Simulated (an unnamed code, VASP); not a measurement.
# AlAs in two plane-wave programs

One calculation is typed for both programs; each brings its own data sets. How far apart do they land? The structure shown comes from an earlier run, which isn't shown and may have moved the atoms alone.

Main program and level: unnamed code; plane waves, with VASP 6.6.1 beside it; LDA.

### Step 1. Starting point

It takes space group F-43m (No. 216, cubic). Conventional cell: a = 5.627 Å, b = 5.627 Å, c = 5.627 Å, α = 90.00°, β = 90.00°, γ = 90.00°. Nearest to Al lie 4 As at 2.44 Å. Nearest to As lie 4 Al at 2.44 Å. Farther neighbours are not listed.

### Step 2. The unnamed code: elastic constants, LDA

The unnamed code runs on its default PAW (the set named soft_2) files.

Elastic constants are differences of stresses under small strains, so they test the stress and the mesh.

Contents of input.yaml:

```yaml
crystal:
  lattice:
    - [0.0, 2.8135552145, 2.8135552145]
    - [2.8135552145, 0.0, 2.8135552145]
    - [2.8135552145, 2.8135552145, 0.0]
  atoms:
    - { symbol: Al, position: [0.0, 0.0, 0.0] }
    - { symbol: As, position: [0.25, 0.25, 0.25] }
kpoints:
  mp_grid: { grid: [8, 8, 8] }
hamiltonian:
  xc: lda
scf:
  occupations: { method: fixed }
output:
  forces: true
  stress: true
  eigenvalues: true
elastic:
  mode: relaxed_ion
```

Launch:

```console
> dft run input.yaml --threads 8 --pin off --max-ram 16384MiB --backend cpu --events-out ev --progress --plain --runs-dir out
```

Numbers of over 12 decimals in the logs are rounded to 6 here.

The program printed:

```text
Engine: dft, aarch64-unknown-linux-gnu
Pseudopotentials: kind: paw
Pseudopotential: Al, paw, valence charge 3, recommended cutoff 420 eV (normal), Al.paw
Pseudopotential: As, paw, valence charge 15, recommended cutoff 420 eV (normal), As.paw
Functional definition: SPW92
  exchange = slater_x
  correlation = pw_c
Crystal: 2 atoms, lattice volume = 44.545 Å³
Basis set: ecut = 420 eV, 893 PW (Γ)
Bands: 13, of which v1, the nominal top of the filled ones, is band 9 counted from 1 (8 counted from 0)
Symmetry: 24 space group operations
Space group: F-43m (ITA 216), of the structure as read, at distance tolerance 3.5e-5 Å
k-points: 29 of 512 (time reversal used)
Non-local potential: Al, projectors of the file, l = 0: 2, l = 1: 2, l = 2: 1
Non-local potential: As, projectors of the file, l = 0: 2, l = 1: 2, l = 2: 3, l = 3: 1
PAW form: soft (Blöchl's): semilocal exchange-correlation on the pseudo side does not see the compensation charge
PAW frozen core: Al, regenerated for the run's functional, and the local potential with it (the file was generated under x = pbe(κ = 0.804, μ = 0.219515), c = pbe(β = 0.066725))
PAW frozen core: As, regenerated for the run's functional, and the local potential with it (the file was generated under x = pbe(κ = 0.804, μ = 0.219515), c = pbe(β = 0.066725))
PAW one-centre angular grid: Al, 110 points (default); XC on 64 Gauss nodes
PAW one-centre angular grid: As, 590 points (default); XC on 64 Gauss nodes
Initial density: superposition of atomic densities (neutral atoms: chi_scale 0, normalization atom), corrected by the library's trained network
Initial wavefunctions: pseudopotential atomic-orbital guess
Functional: x = slater, c = lda
SCF iter   1: F=—  HF=-5287.491129 eV  |F-HF|=—  |Δ(HF+E_count)|=         —  Δρ=3.98e-3  dr2=3.72e-3  ethr=1.77e-3  ⟨swp⟩=4.8  Hψ=1942  notcnv=0  defer=50
preconditioner: auto → none  [insulator: Δε(μ)=1.314 eV  Ē_g=9.953 eV  n_scr=14 (ndim 8)  ℏωp=15.7 eV  f_vac=0.004  ε∞_Penn≈3.5]
SCF iter   2: F=—  HF=-5287.490060 eV  |F-HF|=—  |Δ(HF+E_count)|=   1.07e-3  Δρ=2.00e-3  dr2=8.33e-4  ethr=2.07e-5  ⟨swp⟩=2.1  Hψ=699  notcnv=0  defer=52
SCF iter   3: F=—  HF=-5287.489956 eV  |F-HF|=—  |Δ(HF+E_count)|=   1.04e-4  Δρ=1.96e-4  dr2=2.64e-5  ethr=4.63e-6  ⟨swp⟩=1.7  Hψ=399  notcnv=0  defer=47
SCF iter   4: F=—  HF=-5287.489950 eV  |F-HF|=—  |Δ(HF+E_count)|=   6.18e-6  Δρ=2.86e-5  dr2=2.98e-7  ethr=1.46e-7  ⟨swp⟩=2.0  Hψ=468  notcnv=0  defer=1
SCF iter   5: F=—  HF=-5287.489949 eV  |F-HF|=—  |Δ(HF+E_count)|=   9.64e-7  Δρ=8.72e-6  dr2=3.88e-8  ethr=1.65e-9  ⟨swp⟩=2.0  Hψ=638  notcnv=0
SCF iter   6: F=—  HF=-5287.489949 eV  |F-HF|=—  |Δ(HF+E_count)|=   8.02e-8  Δρ=2.75e-6  dr2=3.65e-9  ethr=2.15e-10  ⟨swp⟩=2.0  Hψ=638  notcnv=0
SCF iter   7: F=—  HF=-5287.489949 eV  |F-HF|=—  |Δ(HF+E_count)|=   3.72e-9  Δρ=4.93e-7  dr2=1.12e-10  ethr=2.03e-11  ⟨swp⟩=2.0  Hψ=638  notcnv=0
SCF iter   8: F=—  HF=-5287.489949 eV  |F-HF|=—  |Δ(HF+E_count)|=  8.00e-11  Δρ=1.34e-7  dr2=3.77e-12  ethr=6.22e-13 (applied; sched 1.00e-12)  ⟨swp⟩=2.0  Hψ=638  notcnv=0
SCF iter   9: F=—  HF=-5287.489949 eV  |F-HF|=—  |Δ(HF+E_count)|=  2.73e-12  Δρ=3.27e-8  dr2=2.01e-13  ethr=2.10e-14 (applied; sched 1.00e-12)  ⟨swp⟩=1.0  Hψ=377  notcnv=0
SCF iter  10: F=-5287.489949 eV  HF=-5287.489949 eV  |F-HF|=9.09e-13  |Δ(HF+E_count)|=  1.82e-12  Δρ=2.09e-9  dr2=8.26e-16  ethr=1.00e-12  ⟨swp⟩=5.5  Hψ=1781  notcnv=0
SCF 1 converged in 10 iterations: F = -5287.489949 eV  dr2 = 8.26e-16
  greatest PAW one-centre occupation: 0.999 electrons in one spin orbital (limit 2), on the As atom at site 1 (counted from 0), in its partial waves of l = 2
Crystal: 2 atoms, lattice volume = 44.367 Å³
Symmetry: 8 space group operations
k-points: 59 of 512 (time reversal used)
Initial density: handed on by an earlier stage of this run
Initial wavefunctions: those handed on with the density
iter 1 solved again at ethr=2.16e-7 eV; its pass at ethr=3.10e-3 eV (dr2=3.90e-5 eV) is discarded
SCF iter   1: F=—  HF=-5287.489622 eV  |F-HF|=—  |Δ(HF+E_count)|=         —  Δρ=2.61e-4  dr2=4.09e-5  ethr=2.16e-7  ⟨swp⟩=2.0  Hψ=4519  notcnv=0  defer=113
preconditioner: auto → none  [insulator: Δε(μ)=1.293 eV  Ē_g=9.980 eV  n_scr=14 (ndim 8)  ℏωp=15.8 eV  f_vac=0.001  ε∞_Penn≈3.5]
SCF iter   2: F=—  HF=-5287.489611 eV  |F-HF|=—  |Δ(HF+E_count)|=   1.14e-5  Δρ=1.11e-4  dr2=5.28e-6  ethr=2.16e-7  ⟨swp⟩=2.7  Hψ=1003  notcnv=0  defer=11
SCF iter   3: F=—  HF=-5287.489609 eV  |F-HF|=—  |Δ(HF+E_count)|=   1.89e-6  Δρ=2.70e-5  dr2=4.43e-7  ethr=2.93e-8  ⟨swp⟩=2.3  Hψ=1277  notcnv=0  defer=1
SCF iter   4: F=—  HF=-5287.489609 eV  |F-HF|=—  |Δ(HF+E_count)|=   3.78e-8  Δρ=8.23e-6  dr2=1.82e-8  ethr=2.46e-9  ⟨swp⟩=2.0  Hψ=1298  notcnv=0
SCF iter   5: F=—  HF=-5287.489609 eV  |F-HF|=—  |Δ(HF+E_count)|=  2.36e-11  Δρ=7.79e-7  dr2=1.86e-10  ethr=1.01e-10  ⟨swp⟩=1.8  Hψ=963  notcnv=0
[...]
SCF iter   5: F=—  HF=-5287.489920 eV  |F-HF|=—  |Δ(HF+E_count)|=  9.09e-13  Δρ=9.94e-8  dr2=4.74e-12  ethr=3.71e-13 (applied; sched 1.00e-12)  ⟨swp⟩=2.0  Hψ=1614  notcnv=0
SCF iter   6: F=-5287.489920 eV  HF=-5287.489920 eV  |F-HF|=9.09e-13  |Δ(HF+E_count)|=  1.82e-12  Δρ=1.36e-8  dr2=9.52e-14  ethr=1.00e-12  ⟨swp⟩=3.1  Hψ=4853  notcnv=0
SCF 14 converged in 6 iterations: F = -5287.489920 eV  dr2 = 9.52e-14
relax step   2: F+E_penalty+E_count = -5287.48992039 eV  Δ(F+E_penalty+E_count) = -1.387e-5 eV  max|allowed force component| = 3.036e-8 eV/Å  Δτ_max = 0.0009 Å  (6 SCF iters, accepted)
[...]
relax step   1: F+E_penalty+E_count = -5287.48977492 eV  Δ(F+E_penalty+E_count) = +0.000e0 eV  max|allowed force component| = 3.229e-2 eV/Å  Δτ_max = 0.0000 Å  (10 SCF iters, accepted)
[...]
relax step   2: F+E_penalty+E_count = -5287.48983041 eV  Δ(F+E_penalty+E_count) = -5.549e-5 eV  max|allowed force component| = 1.150e-6 eV/Å  Δτ_max = 0.0017 Å  (7 SCF iters, accepted)
iter 1 solved again at ethr=1.00e-12 eV; its pass at ethr=3.10e-3 eV (dr2=3.16e-14 eV) is discarded
SCF iter   1: F=—  HF=-5287.489830 eV  |F-HF|=—  |Δ(HF+E_count)|=         —  Δρ=5.68e-9  dr2=2.05e-14  ethr=1.00e-12  ⟨swp⟩=1.0  Hψ=6269  notcnv=0
SCF iter   2: F=-5287.489830 eV  HF=-5287.489830 eV  |F-HF|=0.00e0  |Δ(HF+E_count)|=  1.82e-12  Δρ=1.86e-9  dr2=1.18e-15  ethr=1.00e-12  ⟨swp⟩=4.0  Hψ=3978  notcnv=0
SCF 18 converged in 2 iterations: F = -5287.489830 eV  dr2 = 1.18e-15
SCF converged after 10 iterations
Free energy (F): -5287.489949 eV
Harris-Foulkes:  -5287.489949 eV  (|F-HF|=9.09e-13)
Internal energy: -5287.489949 eV  (E = F + TS)
E sigma→0 (E₀):  -5287.489949 eV
Fermi energy:    6.317829 eV
--- Per-component energies (eV) ---
  E_band       = -269.277155
  E_kinetic    = 127.844178
  E_local      = -2108.609560  (includes V_loc(G=0)·N_el)
  E_nonlocal   = -654.071114
  E_hartree    = 1126.394352
  E_xc         = -118.645968
  E_vxc        = -109.370850  (∫ρ·V_xc dr)
  E_paw        = -2197.477628  (= ΣΔE_a)
  E_vpaw       = 222.141483  (= ΣTr[D̂ρ^β])
  E_aug_tail   = 0.000004  (compensation charges beyond the density's cutoff)
  E_ewald      = -1465.055159
  E_core_change = 2.130947  (= ΣΔE_core)
  E_smearing   = -0.000000  (= −TS)
  E_closure    = -0.000000  (closes the sum)
  Σ components = -5287.489949   (vs F -5287.489949, Δ=0.00e0)
--- Forces (eV/Å), atoms counted from 1 ---
  atom   1  Al     0.00000000    -0.00000000    -0.00000000
  atom   2  As    -0.00000000     0.00000000    -0.00000000
  max |Σ_I F_I| component: 1.93e-16 eV/Å
--- Stress (GPa, compression-positive) ---
        0.079728       0.000000      -0.000000
        0.000000       0.079728       0.000000
       -0.000000       0.000000       0.079728
  P = ⅓ Tr σ = 0.0797 GPa (0.797 kbar)
--- Band table (eV; the first three rows and the last of 29) ---
  k-point 0: bands = [... 5 lower, -5.6921, 6.3178, 6.3178, 6.3178, 8.3079, 10.6161, 10.6161, 10.6161]
  k-point 1: bands = [... 5 lower, -5.5368, 4.8587, 6.1550, 6.1550, 9.0754, 10.9005, 10.9005, 11.0057]
  k-point 2: bands = [... 5 lower, -5.1053, 2.8731, 5.8343, 5.8343, 8.8887, 11.2367, 11.2367, 12.7483]
  k-point 28: bands = [... 5 lower, -3.6563, 1.1815, 3.0607, 3.4297, 10.5793, 11.9826, 12.0075, 12.3262]
--- Elastic constants: 2 strain directions × 4 members + reference (group order 24) ---
  dense FFT box of the reference and of every strained cell: 27×27×27
  strains applied: 11, 23; error gains: componentwise 1.00 (the most a stress slope's error grows in a printed constant), spectral 1.73 (1 for all six strains in a standard setting)
  C = ∂σ_k/∂η_j (tension-positive GPa; Voigt order 11 22 33 23 13 12):
       112.957     57.383     57.383      0.000      0.000      0.000
        57.383    112.957     57.383      0.000     -0.000     -0.000
        57.383     57.383    112.957      0.000     -0.000     -0.000
        -0.000     -0.000     -0.000     53.902      0.000      0.000
         0.000      0.000      0.000      0.000     53.902      0.000
        -0.000      0.000      0.000      0.000      0.000     53.902
  reference stress σ⁰ (GPa):     -0.080     -0.080     -0.080     -0.000      0.000     -0.000
  C* (energy form; C + prestress term) asymmetry max|C*_kj − C*_jk| = 1.112e-15 GPa — a small one proves nothing (zero by symmetry where the batch's group is 432, −43m or m−3m); a large one is finite-difference/SCF noise where every solve meets its electron count
  moduli (Voigt/Reuss/Hill, GPa): K = 75.91/75.91/75.91   G = 43.46/39.17/41.32   E = 104.91   ν = 0.270
  mechanically stable: yes (min eigenvalue of sym C = 53.90 GPa)
  strain η (Voigt 11):  stress-route row diagonal C_11 = 112.96 GPa, energy-path curvature d²(F+E_count+ΔE)/dδ²/Ω₀ = 113.01 GPa
    cells at ±δ against ±2δ: C11 112.97 and 113.00 GPa, apart by 0.03 % of the column's largest entry
         δ    σ_11 (GPa)             F (eV)   n_scf  n_hpsi   n_pw
    -4.000e-3      -0.5332       -5287.4896089       8   15716    893   relax 0 steps, max|allowed force component| 1.03e-16 eV/Å
    -2.000e-3      -0.3061       -5287.4898419       3    9011    893   relax 0 steps, max|allowed force component| 8.98e-17 eV/Å
     2.000e-3       0.1457       -5287.4899322       4   10394    893   relax 0 steps, max|allowed force component| 1.11e-16 eV/Å
     4.000e-3       0.3708       -5287.4897898       5   10537    893   relax 0 steps, max|allowed force component| 1.11e-16 eV/Å
  strain η (Voigt 23):  stress-route row diagonal C_44 = 53.90 GPa, energy-path curvature d²(F+E_count+ΔE)/dδ²/Ω₀ = 53.95 GPa
    cells at ±δ against ±2δ: C44 53.90 and 53.91 GPa, apart by 0.02 % of the column's largest entry
         δ    σ_23 (GPa)             F (eV)   n_scf  n_hpsi   n_pw
    -4.000e-3      -0.2157       -5287.4898304       2   10889    893   relax 3 steps, max|allowed force component| 3.03e-7 eV/Å
    -2.000e-3      -0.1078       -5287.4899204       2   10956    893   relax 2 steps, max|allowed force component| 9.86e-8 eV/Å
     2.000e-3       0.1078       -5287.4899204       2   11061    893   relax 2 steps, max|allowed force component| 3.04e-8 eV/Å
     4.000e-3       0.2157       -5287.4898304       2   11116    893   relax 2 steps, max|allowed force component| 1.15e-6 eV/Å
```

Elapsed: 38 s, on 8 threads of Arm Neoverse N1, overloaded host; peak memory 0.43 GiB.

Reading the cycles: dr2 is the Hartree energy of the density residual (eV), the measure of convergence; HF is the Harris–Foulkes estimate of the energy, which meets the free energy F at convergence.

(Continued in part 2 of 2.)

[Lines on the potential files, build, host, timing and source positions are cut from VASP's logs without a mark.]

[Logs are printed without paths, hosts, clocks, repeated set-up lines and the standing remarks that a program may print on its own settings, such as how far it seeks lower states.]

[Hosts, paths, dates, database ids (printed as entryN), source tags and the programs' standing remarks are cut or masked in the printed files.]

[VASP runs that did not converge can be left out without a line of their own.]
